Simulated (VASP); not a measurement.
# SrTl (Pm-3m) in VASP: further runs, part 2 of 2

VASP 6.6.1.

## (4) Single point, PBEsol

Input file INCAR:

```
ALGO = Normal
EDIFF = 1E-6
ENCUT = 500
GGA = PS
GGA_COMPAT = False
ISIF = 2
ISMEAR = 1
LASPH = True
LCHARG = False
LREAL = False
LWAVE = False
NBANDS = 18
NELM = 120
PREC = Accurate
SIGMA = 0.2
```

Input file KPOINTS:

```
k-points
0
Gamma
  6 6 6
```

Input file POSCAR:

```
SrTl
1.0
    4.0320000000      0.0000000000      0.0000000000
    0.0000000000      4.0320000000      0.0000000000
    0.0000000000      0.0000000000      4.0320000000
Sr Tl
1 1
Direct
    0.0000000000      0.0000000000      0.0000000000
    0.5000000000      0.5000000000      0.5000000000
```

Potentials or basis: VASP PAW PBE potentials, release 64 (Sr_sv, Tl_d).

Started as:

```bash
$ cat potpaw_PBE.64/Sr_sv/POTCAR potpaw_PBE.64/Tl_d/POTCAR > POTCAR
$ mpirun -np 1 vasp_std > vasp.out
```

OUTCAR:

```text
EDIFF = 1E-6
   ENCUT = 500
   GGA = PS
   ISIF = 2
   ISMEAR = 1
   LASPH = True
   LREAL = False
   NELM = 120
   PREC = Accurate

 ion  position               nearest neighbor table
   1  0.000  0.000  0.000-   2 3.49   2 3.49   2 3.49   2 3.49   2 3.49   2 3.49   2 3.49   2 3.49

   2  0.500  0.500  0.500-   1 3.49   1 3.49   1 3.49   1 3.49   1 3.49   1 3.49   1 3.49   1 3.49

  LATTYP: Found a simple cubic cell.
 ALAT       =     4.0320000000

  Lattice vectors:

 A1 = (   4.0320000000,   0.0000000000,   0.0000000000)
 A2 = (   0.0000000000,   4.0320000000,   0.0000000000)
 A3 = (   0.0000000000,   0.0000000000,   4.0320000000)

Analysis of symmetry for initial positions (statically):
=====================================================================
 Subroutine PRICEL returns:
 Original cell was already a primitive cell.

 Routine SETGRP: Setting up the symmetry group for a
 simple cubic supercell.

 Subroutine GETGRP returns: Found 48 space group operations
 (whereof 48 operations were pure point group operations)
 out of a pool of 48 trial point group operations.

The static configuration has the point symmetry O_h .

Analysis of symmetry for dynamics (positions and initial velocities):
=====================================================================
 Subroutine PRICEL returns:
 Original cell was already a primitive cell.

 Routine SETGRP: Setting up the symmetry group for a
 simple cubic supercell.

 Subroutine GETGRP returns: Found 48 space group operations
 (whereof 48 operations were pure point group operations)
 out of a pool of 48 trial point group operations.

The dynamic configuration has the point symmetry O_h .

 Subroutine INISYM returns: Found 48 space group operations
 (whereof 48 operations are pure point group operations),
 and found     1 'primitive' translations

----------------------------------------------------------------------------------------

                                     Primitive cell
[... 104 lines left out ...]
   IMIX   =      4    mixing-type and parameters
     AMIX     =   0.40;   BMIX     =  1.00
     AMIX_MAG =   1.60;   BMIX_MAG =  1.00
  volume/ion in A,a.u.               =      32.77       221.17
  Fermi-wavevector in a.u.,A,eV,Ry     =   1.154685  2.182039 18.140618  1.333298
  Thomas-Fermi vector in A             =   2.291320
   LORBIT       =      0    0 simple, 1 ext, 2 COOP (PROOUT), +10 PAW based schemes
   GGA     = PS    functional components
   LHFCALC =     F    Hartree Fock is set to
   AEXX    =    0.0000 exact exchange contribution
   IVDW    =     0    specifies the selected vdW correction
   LEPSILON=     F    determine dielectric tensor
   LRPA    =     F    only Hartree local field effects (RPA)
 non-spin polarized calculation
 Methfessel and Paxton  Order N= 1 SIGMA  =   0.20
  energy-cutoff  :      500.00
  volume of cell :       65.55
 maximum number of plane-waves:      1743
 NGX is ok and might be reduce to    30
   NGX = 15   NGY = 15   NGZ = 15

 number of electron      23.0000007 magnetization

 Free energy of the ion-electron system (eV)
  ---------------------------------------------------
  ext. energy  EPLUGINS =         0.00000000
  ---------------------------------------------------
  free energy    TOTEN  =        -5.41860953 eV

  energy without entropy =       -5.41654917  energy(sigma->0) =       -5.41792274

 E-fermi :   4.4135     XC(G=0):  -9.4513

 val. band max:        4.3845429260   @ k =   0.1667   0.0000   0.0000
 cond. band min:       4.5089199002   @ k =   0.5000   0.3333   0.3333
 fundamental gap:      0.1243769742
 Fermi energy:         4.4135147671

 k-point     1 :       0.0000    0.0000    0.0000
  band No.  band energies     occupation
      1     -31.4181      2.00000
      2     -13.3873      2.00000
      3     -13.3873      2.00000
      4     -13.3873      2.00000
      5      -7.0915      2.00000
      6      -7.0915      2.00000
[... 397 lines left out ...]
      5      -7.0281      2.00000
      6      -7.0281      2.00000
[... 10 lines left out ...]
     17      10.7414      0.00000
     18      10.7415      0.00000

------------------------ aborting loop because EDIFF is reached ----------------------------------------

  FORCE on cell =-STRESS in cart. coord.  units (eV):
  Direction    XX          YY          ZZ          XY          YZ          ZX
  --------------------------------------------------------------------------------------
  -------------------------------------------------------------------------------------
  Total       -0.0475837     -0.0475837     -0.0475837      0.0000000      0.0000000     -0.0000000
  in kB       -1.1630741     -1.1630741     -1.1630741      0.0000000      0.0000000     -0.0000000
  external PRESSURE =      -1.1630741 kB  Pullay stress =       0.0000000 kB

 VOLUME and BASIS-vectors are now :
 -----------------------------------------------------------------------------
  energy-cutoff  :      500.00
  volume of cell :       65.55
      direct lattice vectors                 reciprocal lattice vectors
     4.032000000  0.000000000  0.000000000     0.248015873  0.000000000  0.000000000
     0.000000000  4.032000000  0.000000000     0.000000000  0.248015873  0.000000000
     0.000000000  0.000000000  4.032000000     0.000000000  0.000000000  0.248015873

 POSITION                                       TOTAL-FORCE (eV/Angst)
 -----------------------------------------------------------------------------------
      0.00000      0.00000      0.00000         0.000000      0.000000      0.000000
      2.01600      2.01600      2.01600         0.000000      0.000000      0.000000
 -----------------------------------------------------------------------------------
    total drift:                                0.000000      0.000000      0.000000

  FREE ENERGIE OF THE ION-ELECTRON SYSTEM (eV)
  ---------------------------------------------------
  free  energy   TOTEN  =        -5.4186095295 eV

  energy  without entropy=       -5.4165491699  energy(sigma->0) =       -5.41792274
```

OSZICAR:

```text
N       E                     dE             d eps       ncg     rms          rms(c)
DAV:   1     0.109318058234E+03    0.10932E+03   -0.11511E+04   720   0.113E+03
DAV:   2    -0.230144585725E+01   -0.11162E+03   -0.11004E+03   838   0.250E+02
DAV:   3    -0.545210990542E+01   -0.31507E+01   -0.31404E+01  1116   0.341E+01
DAV:   4    -0.551608746450E+01   -0.63978E-01   -0.63916E-01   918   0.398E+00
DAV:   5    -0.551678432650E+01   -0.69686E-03   -0.69679E-03   942   0.453E-01    0.176E+01
DAV:   6    -0.543506474430E+01    0.81720E-01   -0.17909E-01   774   0.295E+00    0.986E+00
DAV:   7    -0.542014969622E+01    0.14915E-01   -0.81855E-02   830   0.232E+00    0.831E-01
DAV:   8    -0.541849023986E+01    0.16595E-02   -0.14972E-02  1068   0.729E-01    0.128E-01
DAV:   9    -0.541857059090E+01   -0.80351E-04   -0.27860E-04   864   0.948E-02    0.721E-02
DAV:  10    -0.541860905389E+01   -0.38463E-04   -0.26306E-05   942   0.377E-02    0.174E-02
DAV:  11    -0.541860952954E+01   -0.47565E-06   -0.91065E-07   658   0.713E-03
   1 F= -.54186095E+01 E0= -.54179227E+01  d E =-.206036E-02
```

Run time: 17 s. Hardware: 1 thread of Intel Xeon Platinum 8259CL at 2.50GHz (Skylake/Cascade Lake), shared host; peak memory 0.18 GiB.

What came out:

```
Free energy : -5.4186 eV
Pressure    : -0.1 GPa
```

Caveat: the PAW data sets were made with another functional, which shifts forces and pressure a little; spin-orbit coupling is left out, which moves the levels of the heavy elements.

## (5) Single point, PBEsol

Input file INCAR:

```
SYSTEM = SrTl
ALGO     = Normal         ! electronic algorithm
EDIFF    = 1E-6           ! SCF threshold, eV
ENCUT    = 500            ! plane-wave cutoff, eV
GGA      = PS             ! functional
GGA_COMPAT= .FALSE.      
ISIF     = 2              ! what is computed and relaxed
ISMEAR   = 1              ! smearing method
LASPH    = .TRUE.         ! aspherical terms in the spheres
LCHARG   = .TRUE.         ! write CHGCAR
LELF     = .TRUE.         ! ELF
LREAL    = .FALSE.        ! projectors in reciprocal space
LVHAR    = .TRUE.       
LWAVE    = .FALSE.        ! write WAVECAR
NBANDS   = 18             ! bands
NELM     = 120            ! most SCF steps
PREC     = Accurate       ! precision mode
SIGMA    = 0.1            ! smearing width, eV
```

Input file KPOINTS:

```
k-points
0
G
  6 6 6
  0 0 0
```

POSCAR is that of step 4.

Potentials or basis: VASP PAW PBE potentials, release 64 (Sr_sv, Tl_d).

Started as:

```bash
$ cat potpaw_PBE.64/Sr_sv/POTCAR potpaw_PBE.64/Tl_d/POTCAR > POTCAR
$ mpirun -np 1 vasp_std > vasp.out
```

OUTCAR:

```text
SYSTEM = SrTl
   EDIFF = 1E-6
   ENCUT = 500
   GGA = PS
   ISIF = 2
   ISMEAR = 1
   LASPH = .TRUE.
   LREAL = .FALSE.
   NELM = 120
   PREC = Accurate

 ion  position               nearest neighbor table
   1  0.000  0.000  0.000-   2 3.49   2 3.49   2 3.49   2 3.49   2 3.49   2 3.49   2 3.49   2 3.49

   2  0.500  0.500  0.500-   1 3.49   1 3.49   1 3.49   1 3.49   1 3.49   1 3.49   1 3.49   1 3.49

  LATTYP: Found a simple cubic cell.
 ALAT       =     4.0320000000

  Lattice vectors:

 A1 = (   4.0320000000,   0.0000000000,   0.0000000000)
 A2 = (   0.0000000000,   4.0320000000,   0.0000000000)
 A3 = (   0.0000000000,   0.0000000000,   4.0320000000)

Analysis of symmetry for initial positions (statically):
=====================================================================
 Subroutine PRICEL returns:
 Original cell was already a primitive cell.

 Routine SETGRP: Setting up the symmetry group for a
 simple cubic supercell.

 Subroutine GETGRP returns: Found 48 space group operations
 (whereof 48 operations were pure point group operations)
 out of a pool of 48 trial point group operations.

The static configuration has the point symmetry O_h .

Analysis of symmetry for dynamics (positions and initial velocities):
=====================================================================
 Subroutine PRICEL returns:
 Original cell was already a primitive cell.

 Routine SETGRP: Setting up the symmetry group for a
 simple cubic supercell.

 Subroutine GETGRP returns: Found 48 space group operations
 (whereof 48 operations were pure point group operations)
 out of a pool of 48 trial point group operations.

The dynamic configuration has the point symmetry O_h .

 Subroutine INISYM returns: Found 48 space group operations
 (whereof 48 operations are pure point group operations),
 and found     1 'primitive' translations

----------------------------------------------------------------------------------------

                                     Primitive cell

  volume of cell :      65.5483

  direct lattice vectors                    reciprocal lattice vectors
     4.032000000  0.000000000  0.000000000     0.248015873  0.000000000  0.000000000
     0.000000000  4.032000000  0.000000000     0.000000000  0.248015873  0.000000000
     0.000000000  0.000000000  4.032000000     0.000000000  0.000000000  0.248015873

  length of vectors
     4.032000000  4.032000000  4.032000000     0.248015873  0.248015873  0.248015873

  position of ions in fractional coordinates (direct lattice)
     0.000000000  0.000000000  0.000000000
     0.500000000  0.500000000  0.500000000

  ion indices of the primitive-cell ions
   primitive index   ion index
                 1           1
                 2           2

----------------------------------------------------------------------------------------

 KPOINTS: k-points

Automatic generation of k-mesh.
 Grid dimensions read from file:
 generate k-points for:    6    6    6

 Generating k-lattice:

  Cartesian coordinates                     Fractional coordinates (reciprocal lattice)
     0.041335979  0.000000000  0.000000000     0.166666667  0.000000000  0.000000000
     0.000000000  0.041335979  0.000000000     0.000000000  0.166666667  0.000000000
     0.000000000  0.000000000  0.041335979     0.000000000  0.000000000  0.166666667

  Length of vectors
     0.041335979  0.041335979  0.041335979

  Shift w.r.t. Gamma in fractional coordinates (k-lattice)
     0.000000000  0.000000000  0.000000000

 Subroutine IBZKPT returns following result:
 ===========================================

 Found     20 irreducible k-points:

 Following reciprocal coordinates:
            Coordinates               Weight
  0.000000  0.000000  0.000000      1.000000
  0.166667  0.000000  0.000000      6.000000
  0.333333  0.000000  0.000000      6.000000
  0.500000  0.000000  0.000000      3.000000
  0.166667  0.166667  0.000000     12.000000
  0.333333  0.166667  0.000000     24.000000
[... 12 lines left out ...]
  0.500000  0.500000  0.333333      6.000000
  0.500000  0.500000  0.500000      1.000000
   k-points           NKPTS =     20   k-points in BZ     NKDIM =     20   number of bands    NBANDS=     18
   number of dos      NEDOS =    301   number of ions     NIONS =      2
   total plane-waves  NPLWV =  27000
   dimension x,y,z NGX =    30 NGY =   30 NGZ =   30
   dimension x,y,z NGXF=    60 NGYF=   60 NGZF=   60
   ions per type =               1   1
   NGX,Y,Z   is equivalent  to a cutoff of  12.37, 12.37, 12.37 a.u.
   NGXF,Y,Z  is equivalent  to a cutoff of  24.74, 24.74, 24.74 a.u.
 SYSTEM =  SrTl
   PREC   = accura    normal or accurate (medium, high low for compatibility)
   ISTART =      0    job   : 0-new  1-cont  2-samecut
   ICHARG =      2    charge: 1-file 2-atom 10-const
   ISPIN  =      1    spin polarized calculation?
   LNONCOLLINEAR =      F non collinear calculations
   LSORBIT =      F    spin-orbit coupling
   LASPH  =      T    aspherical Exc in radial PAW
   ENCUT  =  500.0 eV  36.75 Ry    6.06 a.u.   7.35  7.35  7.35*2*pi/ulx,y,z
   NELM   =    120;   NELMIN=  2; NELMDL= -5     # of ELM steps
   EDIFF  = 0.1E-05   stopping-criterion for ELM
   LREAL  =      F    real-space projection
   EDIFFG = 0.1E-04   stopping-criterion for IOM
   NSW    =      0    number of steps for IOM
   IBRION =     -1    ionic relax: 0-MD 1-quasi-New 2-CG
   NFREE  =      0    steps in history (QN), initial steepest desc. (CG)
   ISIF   =      2    stress and relaxation
   ISYM   =      2    0-nonsym 1-usesym 2-fastsym
   POTIM  = 0.5000    time-step for ionic-motion
   TEBEG  =    0.0;   TEEND  =   0.0 temperature during run
   PSTRESS=    0.0 pullay stress
   NELECT =      23.0000    total number of electrons
   NUPDOWN=      -1.0000    fix difference up-down
   EMIN   =  10.00;   EMAX   =-10.00  energy-range for DOS
   EFERMI =   0.00;   METHOD = LEGACY
   ISMEAR =     1;   SIGMA  =   0.10  broadening in eV -4-tet -1-fermi 0-gaus
   EFERMI_NEDOS =   21; number of points for ismear=-14 and -15
   IALGO  =     38    algorithm
   IMIX   =      4    mixing-type and parameters
     AMIX     =   0.40;   BMIX     =  1.00
     AMIX_MAG =   1.60;   BMIX_MAG =  1.00
  volume/ion in A,a.u.               =      32.77       221.17
  Fermi-wavevector in a.u.,A,eV,Ry     =   1.154685  2.182039 18.140618  1.333298
  Thomas-Fermi vector in A             =   2.291320
   LORBIT       =      0    0 simple, 1 ext, 2 COOP (PROOUT), +10 PAW based schemes
   GGA     = PS    functional components
   LHFCALC =     F    Hartree Fock is set to
   AEXX    =    0.0000 exact exchange contribution
   IVDW    =     0    specifies the selected vdW correction
   LEPSILON=     F    determine dielectric tensor
   LRPA    =     F    only Hartree local field effects (RPA)
 non-spin polarized calculation
 Methfessel and Paxton  Order N= 1 SIGMA  =   0.10
  energy-cutoff  :      500.00
  volume of cell :       65.55
 maximum number of plane-waves:      1743
 NGX is ok and might be reduce to    30
   NGX = 15   NGY = 15   NGZ = 15

 number of electron      23.0000007 magnetization

 Free energy of the ion-electron system (eV)
  ---------------------------------------------------
  ext. energy  EPLUGINS =         0.00000000
  ---------------------------------------------------
  free energy    TOTEN  =        -5.41718690 eV

  energy without entropy =       -5.41610926  energy(sigma->0) =       -5.41682769

 E-fermi :   4.3930     XC(G=0):  -9.4518

 val. band max:        4.3837918228   @ k =   0.1667   0.0000   0.0000
 cond. band min:       4.5074034463   @ k =   0.5000   0.3333   0.3333
 fundamental gap:      0.1236116235
 Fermi energy:         4.3930005617

 k-point     1 :       0.0000    0.0000    0.0000
  band No.  band energies     occupation
      1     -31.4142      2.00000
      2     -13.3835      2.00000
      3     -13.3835      2.00000
      4     -13.3835      2.00000
      5      -7.0959      2.00000
      6      -7.0959      2.00000
[... 10 lines left out ...]
     17       9.3992      0.00000
     18       9.3992      0.00000
[... 379 lines left out ...]
 k-point    20 :       0.5000    0.5000    0.5000
  band No.  band energies     occupation
      1     -31.3813      2.00000
      2     -13.5506      2.00000
      3     -13.5506      2.00000
      4     -13.5506      2.00000
      5      -7.0324      2.00000
      6      -7.0324      2.00000
[... 10 lines left out ...]
     17      10.7442      0.00000
     18      10.7443      0.00000

------------------------ aborting loop because EDIFF is reached ----------------------------------------

  FORCE on cell =-STRESS in cart. coord.  units (eV):
  Direction    XX          YY          ZZ          XY          YZ          ZX
  --------------------------------------------------------------------------------------
  -------------------------------------------------------------------------------------
  Total       -0.0432388     -0.0432388     -0.0432388      0.0000000     -0.0000000      0.0000000
  in kB       -1.0568733     -1.0568733     -1.0568733      0.0000000     -0.0000000      0.0000000
  external PRESSURE =      -1.0568733 kB  Pullay stress =       0.0000000 kB

 VOLUME and BASIS-vectors are now :
 -----------------------------------------------------------------------------
  energy-cutoff  :      500.00
  volume of cell :       65.55
      direct lattice vectors                 reciprocal lattice vectors
     4.032000000  0.000000000  0.000000000     0.248015873  0.000000000  0.000000000
     0.000000000  4.032000000  0.000000000     0.000000000  0.248015873  0.000000000
     0.000000000  0.000000000  4.032000000     0.000000000  0.000000000  0.248015873

 POSITION                                       TOTAL-FORCE (eV/Angst)
 -----------------------------------------------------------------------------------
      0.00000      0.00000      0.00000         0.000000      0.000000      0.000000
      2.01600      2.01600      2.01600         0.000000      0.000000      0.000000
 -----------------------------------------------------------------------------------
    total drift:                                0.000000      0.000000      0.000000

  FREE ENERGIE OF THE ION-ELECTRON SYSTEM (eV)
  ---------------------------------------------------
  free  energy   TOTEN  =        -5.4171868990 eV

  energy  without entropy=       -5.4161092586  energy(sigma->0) =       -5.41682769
```

It took 19 s on 1 thread of Intel Xeon Platinum 8259CL at 2.50GHz (Skylake/Cascade Lake), shared host; peak memory 0.18 GiB.

Results:

```
Free energy : -5.4172 eV
Pressure    : -0.1 GPa
```

Caveat: the PAW data sets were made with another functional, which shifts forces and pressure a little; spin-orbit coupling is left out, which moves the levels of the heavy elements.

## (6) The runs side by side

```csv
smearing,gap on the mesh (eV),pressure (GPa)
methfessel-paxton 0.5 eV,none,-0.2
methfessel-paxton 0.3 eV,none,-0.1
methfessel-paxton 0.2 eV,none,-0.1
methfessel-paxton 0.1 eV,none,-0.1
```

Alike in all rows: task single point; level PBEsol; potentials or basis VASP PAW PBE potentials, release 64 (Sr_sv, Tl_d); no spin polarisation; cell as given; k mesh 6 × 6 × 6; cutoff (eV) 500.

Every run on the cell as given and a fine mesh finds a metal.

Caveats: the PAW data sets were made with another functional, which shifts forces and pressure a little; spin-orbit coupling is left out, which moves the levels of the heavy elements.

Total energies depend on the potentials used, so only differences within one code and one set of settings carry meaning.
